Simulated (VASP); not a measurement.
# Si12CN16 (a cell with a defect) in VASP: notebook

The runs below take Si12CN16 (a cell with a defect) through single point, with PBE, LDA.

All numbers are computed with VASP 6.6.1; they aren't measurements. Logs are shortened: lines on timing, memory, paths and dates and some standing lists are left out, and cuts for length are marked.

**1. The cell of the first run**

The cell holds a defect, 29 atoms: a = 7.663 Å, b = 7.663 Å, c = 5.852 Å, α = 90.00°, β = 90.00°, γ = 120.00°.

**2. Single point, PBE, collinear spin**

Input file INCAR:

```
  PREC = Accurate
  ENCUT = 520
  EDIFF = 1E-6
  ISMEAR = -1
  SIGMA = 0.01
  LREAL = False
  LASPH = True
  NELM = 200
  ALGO = Normal
  ISIF = 2
  LWAVE = False
  LCHARG = True
  ISPIN = 2
  MAGMOM = 0.01 0.01 0 0 0 0 0.01 0 0 0 0 0 0.01 0 0.01 0.06 0.01 0.01 0 0 0 0 0 0.01 0 0.07 0 0 0.36
  LORBIT = 11
  NUPDOWN = 1.0
  GGA = PE
  LELF = True
  LVHAR = True
  NBANDS = 90
  NELECT = 133.0
  GGA_COMPAT = False
```

Input file KPOINTS:

```
regular mesh
0
Gamma
  1 1 1
```

Input file POSCAR:

```
Si12CN16
1.0
    7.6633883346      0.0000000000      0.0000000000
   -3.8316941673      6.6366889768      0.0000000000
    0.0000000000      0.0000000000      5.8522779955
Si N C
12 16 1
Direct
    0.2288764299      0.8172832853      0.3907657260
    0.3827118069      0.2322443106      0.1202885974
    0.8157642377      0.5868054989      0.1200097263
    0.1679009205      0.4032832881      0.3732281813
    0.5921271492      0.7665295665      0.3723265565
    0.7579937913      0.1735673505      0.1218773626
    0.2057095864      0.8341484686      0.8839528491
    0.4009061918      0.2358784461      0.6226231747
    0.8159028396      0.5840082574      0.6209287136
    0.1709481917      0.4176152957      0.8691221128
    0.5814598017      0.7640559452      0.8713030505
    0.7613210623      0.1698544726      0.6227001152
    0.3311708132      0.6617484853      0.3826100934
    0.6507998064      0.3278200510      0.1241322206
    0.9639359183      0.6609171850      0.3722192299
    0.3261314598      0.9612299825      0.1489964289
    0.6647643460      0.6994948847      0.1208437244
    0.3343964489      0.3135081388      0.3780511848
    0.0246860329      0.3317532679      0.1214635417
    0.6969131327      0.0275133447      0.3718999990
    0.3232899120      0.6767591786      0.8701478546
    0.6574148065      0.3252241942      0.6181719516
    0.9537676775      0.6329680317      0.8678987384
    0.2885235347      0.9716239757      0.6273265985
    0.6740271161      0.7059454423      0.6225876808
    0.3544365891      0.3435965745      0.8592867602
    0.0231448735      0.3256115522      0.6211130664
    0.6958181973      0.0280379108      0.8723510035
    0.1436472608      0.0038532152      0.0561294459
```

Potentials or basis: VASP PAW PBE potentials, release 64 (Si, N, C).

Command:

```
$ cat potpaw_PBE.64/Si/POTCAR potpaw_PBE.64/N/POTCAR potpaw_PBE.64/C/POTCAR > POTCAR
$ mpirun -np 1 vasp_gam > vasp.out
```

OUTCAR:

```text
PREC = Accurate
   ENCUT = 520
   EDIFF = 1E-6
   ISMEAR = -1
   LREAL = False
   LASPH = True
   NELM = 200
   ISIF = 2
   ISPIN = 2
   LORBIT = 11
   NUPDOWN = 1.0
   GGA = PE
   NELECT = 133.0

 ion  position               nearest neighbor table
   1  0.229  0.817  0.391-  16 1.72  13 1.72  24 1.73  15 1.77   7 2.90   4 2.97   7 2.98   5 3.00
                             9 3.06   8 3.10
   2  0.383  0.232  0.120-  18 1.74  14 1.80  26 1.81  29 1.83  16 1.91   8 2.92   8 2.94   4 2.96
                             7 2.99  10 3.02   3 3.06   6 3.13
   3  0.816  0.587  0.120-  14 1.74  23 1.75  17 1.76  15 1.77   9 2.92   9 2.93   7 2.96   6 2.97
                             5 3.06   2 3.06  11 3.10
   4  0.168  0.403  0.373-  18 1.73  13 1.74  27 1.74  19 1.75  10 2.90  10 2.95   2 2.96   1 2.97
                             8 3.04   5 3.04  12 3.08   6 3.10
   5  0.592  0.767  0.372-  17 1.74  20 1.74  13 1.74  25 1.75  11 2.92  11 2.93   1 3.00   4 3.04
                            12 3.06   3 3.06   9 3.07   6 3.09
   6  0.758  0.174  0.122-  14 1.74  28 1.75  20 1.76  19 1.78  12 2.92  12 2.93   3 2.97   5 3.09
                            11 3.10   4 3.10   2 3.13  10 3.13
   7  0.206  0.834  0.884-  24 1.76  23 1.77  16 1.82  21 1.83  29 1.88   1 2.90   3 2.96   1 2.98
                             2 2.99   9 3.04  10 3.07   8 3.07
   8  0.401  0.236  0.623-  18 1.72  22 1.73  26 1.74  24 1.76   2 2.92   2 2.94   9 2.96   4 3.04
                            12 3.05   7 3.07  10 3.10   1 3.10
   9  0.816  0.584  0.621-  23 1.72  22 1.73  25 1.75  15 1.76   3 2.92   3 2.93   8 2.96  12 2.99
                             7 3.04   1 3.06   5 3.07  11 3.12
  10  0.171  0.418  0.869-  21 1.73  27 1.76  26 1.76  19 1.77   4 2.90  11 2.93   4 2.95   2 3.02
                             7 3.07  12 3.09   8 3.10   6 3.13
  11  0.581  0.764  0.871-  21 1.74  28 1.76  17 1.76  25 1.77   5 2.92  10 2.93   5 2.93  12 3.07
                             6 3.10   3 3.10   9 3.12
  12  0.761  0.170  0.623-  22 1.73  28 1.74  20 1.75  27 1.75   6 2.92   6 2.93   9 2.99   8 3.05
                             5 3.06  11 3.07   4 3.08  10 3.09
  13  0.331  0.662  0.383-   1 1.72   4 1.74   5 1.74
  14  0.651  0.328  0.124-   3 1.74   6 1.74   2 1.80
  15  0.964  0.661  0.372-   9 1.76   1 1.77   3 1.77
  16  0.326  0.961  0.149-  29 1.68   1 1.72   7 1.82   2 1.91
  17  0.665  0.699  0.121-   5 1.74   3 1.76  11 1.76
  18  0.334  0.314  0.378-   8 1.72   4 1.73   2 1.74
  19  0.025  0.332  0.121-   4 1.75  10 1.77   6 1.78
  20  0.697  0.028  0.372-   5 1.74  12 1.75   6 1.76
  21  0.323  0.677  0.870-  10 1.73  11 1.74   7 1.83
  22  0.657  0.325  0.618-   8 1.73   9 1.73  12 1.73
  23  0.954  0.633  0.868-   9 1.72   3 1.75   7 1.77
  24  0.289  0.972  0.627-   1 1.73   8 1.76   7 1.76
  25  0.674  0.706  0.623-   5 1.75   9 1.75  11 1.77
  26  0.354  0.344  0.859-   8 1.74  10 1.76   2 1.81
  27  0.023  0.326  0.621-   4 1.74  12 1.75  10 1.76
  28  0.696  0.028  0.872-  12 1.74   6 1.75  11 1.76
  29  0.144  0.004  0.056-  16 1.68   2 1.83   7 1.88

  LATTYP: Found a hexagonal cell.
 ALAT       =     7.6633883346
 C/A-ratio  =     0.7636671587

  Lattice vectors:

 A1 = (   7.6633883346,   0.0000000000,   0.0000000000)
 A2 = (  -3.8316941673,   6.6366889768,   0.0000000000)
 A3 = (   0.0000000000,   0.0000000000,   5.8522779955)

Analysis of symmetry for initial positions (statically):
=====================================================================
 Subroutine PRICEL returns:
 Original cell was already a primitive cell.

 Routine SETGRP: Setting up the symmetry group for a
 hexagonal supercell.

 Subroutine GETGRP returns: Found  1 space group operations
 (whereof  1 operations were pure point group operations)
 out of a pool of 24 trial point group operations.

The static configuration has the point symmetry C_1 .

Analysis of symmetry for dynamics (positions and initial velocities):
=====================================================================
 Subroutine PRICEL returns:
 Original cell was already a primitive cell.

 Routine SETGRP: Setting up the symmetry group for a
 hexagonal supercell.

 Subroutine GETGRP returns: Found  1 space group operations
 (whereof  1 operations were pure point group operations)
 out of a pool of 24 trial point group operations.

The dynamic configuration has the point symmetry C_1 .

Analysis of structural, dynamic, and magnetic symmetry:
=====================================================================
 Subroutine PRICEL returns:
 Original cell was already a primitive cell.

 Routine SETGRP: Setting up the symmetry group for a
 hexagonal supercell.

 Subroutine GETGRP returns: Found  1 space group operations
 (whereof  1 operations were pure point group operations)
 out of a pool of 24 trial point group operations.

The overall configuration has the point symmetry C_1 .

 Subroutine INISYM returns: Found  1 space group operations
 (whereof  1 operations are pure point group operations),
 and found     1 'primitive' translations

[... 97 lines left out ...]

 Subroutine IBZKPT returns following result:
 ===========================================

 Found      1 irreducible k-points:

 Following reciprocal coordinates:
            Coordinates               Weight
  0.000000  0.000000  0.000000      1.000000
   k-points           NKPTS =      1   k-points in BZ     NKDIM =      1   number of bands    NBANDS=     90
   number of dos      NEDOS =    301   number of ions     NIONS =     29
   total plane-waves  NPLWV = 172800
   dimension x,y,z NGX =    60 NGY =   60 NGZ =   48
   dimension x,y,z NGXF=   120 NGYF=  120 NGZF=   96
   ions per type =              12  16   1
   NGX,Y,Z   is equivalent  to a cutoff of  13.02, 13.02, 13.64 a.u.
   NGXF,Y,Z  is equivalent  to a cutoff of  26.03, 26.03, 27.27 a.u.
 SYSTEM =  unknown system
   PREC   = accura    normal or accurate (medium, high low for compatibility)
   ISTART =      0    job   : 0-new  1-cont  2-samecut
   ICHARG =      2    charge: 1-file 2-atom 10-const
   ISPIN  =      2    spin polarized calculation?
   LNONCOLLINEAR =      F non collinear calculations
   LSORBIT =      F    spin-orbit coupling
   LASPH  =      T    aspherical Exc in radial PAW
   ENCUT  =  520.0 eV  38.22 Ry    6.18 a.u.  14.25 14.25 10.88*2*pi/ulx,y,z
   NELM   =    200;   NELMIN=  2; NELMDL= -5     # of ELM steps
   EDIFF  = 0.1E-05   stopping-criterion for ELM
   LREAL  =      F    real-space projection
[... 7 lines left out ...]
   TEBEG  =    0.0;   TEEND  =   0.0 temperature during run
   PSTRESS=    0.0 pullay stress
   NELECT =     133.0000    total number of electrons
   NUPDOWN=       1.0000    fix difference up-down
   EMIN   =  10.00;   EMAX   =-10.00  energy-range for DOS
   EFERMI =   0.00;   METHOD = LEGACY
   ISMEAR =    -1;   SIGMA  =   0.01  broadening in eV -4-tet -1-fermi 0-gaus
   EFERMI_NEDOS =   21; number of points for ismear=-14 and -15
   IALGO  =     38    algorithm
   IMIX   =      4    mixing-type and parameters
     AMIX     =   0.40;   BMIX     =  1.00
     AMIX_MAG =   1.60;   BMIX_MAG =  1.00
  volume/ion in A,a.u.               =      10.26        69.26
  Fermi-wavevector in a.u.,A,eV,Ry     =   1.251583  2.365149 21.312980  1.566460
  Thomas-Fermi vector in A             =   2.385524
   LORBIT       =     11    0 simple, 1 ext, 2 COOP (PROOUT), +10 PAW based schemes
   GGA     = PE    functional components
   LHFCALC =     F    Hartree Fock is set to
   AEXX    =    0.0000 exact exchange contribution
   IVDW    =     0    specifies the selected vdW correction
   LEPSILON=     F    determine dielectric tensor
   LRPA    =     F    only Hartree local field effects (RPA)
 spin polarized calculation
  energy-cutoff  :      520.00
  volume of cell :      297.64
 maximum number of plane-waves:      3980
 NGX is ok and might be reduce to    60
   NGX = 29   NGY = 29   NGZ = 21

 number of electron     133.0000005 magnetization       1.0000019

 Free energy of the ion-electron system (eV)
  ---------------------------------------------------
  ext. energy  EPLUGINS =         0.00000000
  ---------------------------------------------------
  free energy    TOTEN  =      -218.81915268 eV

  energy without entropy =     -218.81915268  energy(sigma->0) =     -218.81915268

 E-fermi :   7.4739     XC(G=0): -10.9479

 val. band max:        7.5070049962   @ k =   0.0000   0.0000   0.0000
 cond. band min:       8.7942929590   @ k =   0.0000   0.0000   0.0000
 fundamental gap:      1.2872879629
 Fermi energy:         7.7650473319

 spin component 1

 k-point     1 :       0.0000    0.0000    0.0000
  band No.  band energies     occupation
      1     -11.5051      1.00000
      2     -10.4154      1.00000
      3      -9.7997      1.00000
      4      -9.4871      1.00000
      5      -9.2384      1.00000
      6      -9.1307      1.00000
[... 70 lines left out ...]
     77      12.5724      0.00000
     78      12.8233      0.00000
 Fermi energy:         7.4739026124

 spin component 2

 k-point     1 :       0.0000    0.0000    0.0000
  band No.  band energies     occupation
      1     -11.4472      1.00000
      2     -10.3173      1.00000
      3      -9.7845      1.00000
      4      -9.4633      1.00000
      5      -9.2298      1.00000
      6      -9.1108      1.00000
[... 70 lines left out ...]
     77      12.6362      0.00000
     78      12.9015      0.00000
 [bands above 78 left out]

------------------------ aborting loop because EDIFF is reached ----------------------------------------

  FORCE on cell =-STRESS in cart. coord.  units (eV):
  Direction    XX          YY          ZZ          XY          YZ          ZX
  --------------------------------------------------------------------------------------
  -------------------------------------------------------------------------------------
  Total       -1.2519743     13.0496249     36.4309891     -1.4186481     -1.5279309      1.0465330
  in kB       -6.7392062     70.2443445    196.1030273     -7.6363886     -8.2246430      5.6333440
  external PRESSURE =      86.5360552 kB  Pullay stress =       0.0000000 kB

 VOLUME and BASIS-vectors are now :
 -----------------------------------------------------------------------------
  energy-cutoff  :      520.00
  volume of cell :      297.64
      direct lattice vectors                 reciprocal lattice vectors
     7.663388335  0.000000000  0.000000000     0.130490581  0.075338772  0.000000000
    -3.831694167  6.636688977  0.000000000     0.000000000  0.150677545  0.000000000
     0.000000000  0.000000000  5.852277995     0.000000000  0.000000000  0.170873633

 POSITION                                       TOTAL-FORCE (eV/Angst)
 -----------------------------------------------------------------------------------
     -1.37761      5.42405      2.28687        -0.152485      0.155624      0.060922
      2.04298      1.54133      0.70396         0.137315      0.472300      0.339466
      4.00306      3.89445      0.70233         0.348268      0.118333     -0.137119
     -0.25857      2.67647      2.18424        -0.258735     -0.187051      0.119208
      1.60059      5.08722      2.17896         0.342833     -0.074161      0.104918
      5.14374      1.15191      0.71326         0.195275     -0.232617     -0.028935
[... 21 lines left out ...]
      5.22489      0.18608      5.10524        -0.063598      0.566994      0.133514
      1.08606      0.02557      0.32849         0.472962      0.040065     -0.207773
 -----------------------------------------------------------------------------------
    total drift:                               -0.000433     -0.000052     -0.000371

  FREE ENERGIE OF THE ION-ELECTRON SYSTEM (eV)
  ---------------------------------------------------
  free  energy   TOTEN  =      -218.8191526837 eV

  energy  without entropy=     -218.8191526837  energy(sigma->0) =     -218.81915268

 total charge

# of ion       s       p       d       tot
------------------------------------------
    1        0.678   0.987   0.000   1.665
    2        0.657   0.952   0.000   1.609
    3        0.662   0.952   0.000   1.614
    4        0.670   0.979   0.000   1.649
    5        0.667   0.969   0.000   1.636
    6        0.662   0.946   0.000   1.608
[... 21 lines left out ...]
   28        1.202   2.749   0.000   3.951
   29        0.948   1.437   0.000   2.385
--------------------------------------------------
tot         28.301  56.736   0.000  85.037

 magnetization (x)

# of ion       s       p       d       tot
------------------------------------------
    1        0.012   0.016   0.000   0.028
    2        0.002   0.005   0.000   0.007
    3        0.000  -0.000   0.000  -0.000
    4        0.000   0.001   0.000   0.001
    5        0.000   0.001   0.000   0.001
    6       -0.000  -0.000   0.000  -0.000
[... 21 lines left out ...]
   28        0.000   0.001   0.000   0.001
   29        0.022   0.336   0.000   0.358
--------------------------------------------------
tot          0.061   0.505   0.000   0.566
```

It took 2.7 min on 1 thread of Intel Xeon 8481C, shared host; peak memory 0.52 GiB.

Results:

| Property | Result |
| --- | --- |
| Free energy | -218.8192 eV |
| Largest force | 0.760 eV/Å |
| Net moment | 1.00 μB per cell |
| Site moments | Si +0.03, +0.01, -0.00, +0.00 (each value once); N +0.01, +0.00, +0.05, -0.00, +0.06 (each value once); C +0.36 μB |
| Valence electrons inside the program's atomic spheres | Si 1.67, 1.61, 1.65, 1.64, 1.62 (each value once); N 3.98, 3.94, 3.92, 3.88, 3.95, 3.93, 3.96 (each value once); C 2.38 |

Forces on the atoms (eV/Å):
```
Si  -0.152  0.156  0.061
Si   0.137  0.472  0.339
Si   0.348  0.118 -0.137
Si  -0.259 -0.187  0.119
Si   0.343 -0.074  0.105
Si   0.195 -0.233 -0.029
Si   0.115 -0.118 -0.266
Si  -0.162  0.078 -0.320
Si   0.250  0.272  0.050
Si  -0.339 -0.147 -0.113
Si   0.406 -0.126 -0.036
Si   0.231 -0.166 -0.070
N   -0.001 -0.110  0.078
N   -0.051 -0.068 -0.076
N   -0.377  0.047 -0.101
N   -0.632 -0.410  0.095
N   -0.453  0.206 -0.014
N    0.198 -0.579 -0.144
N    0.303  0.185  0.020
N    0.130  0.532 -0.068
N   -0.126  0.099  0.066
N    0.026 -0.081 -0.174
N   -0.490 -0.257  0.313
N   -0.251 -0.307  0.174
N   -0.310  0.377  0.011
N    0.205 -0.297  0.120
N    0.307  0.011  0.070
N   -0.064  0.567  0.134
C    0.473  0.040 -0.208
```

Caveat: the k points lie up to 1.07 Å⁻¹ apart, too coarse for converged energies, forces and pressures; the cell carries a net charge on a neutralising background, which shifts energy and pressure; the cell is charged against a uniform background, so pressure and absolute levels hang on convention; the total moment is fixed, so each spin has its own Fermi level and the state may be an excited one.

[end of part 1 of 2]
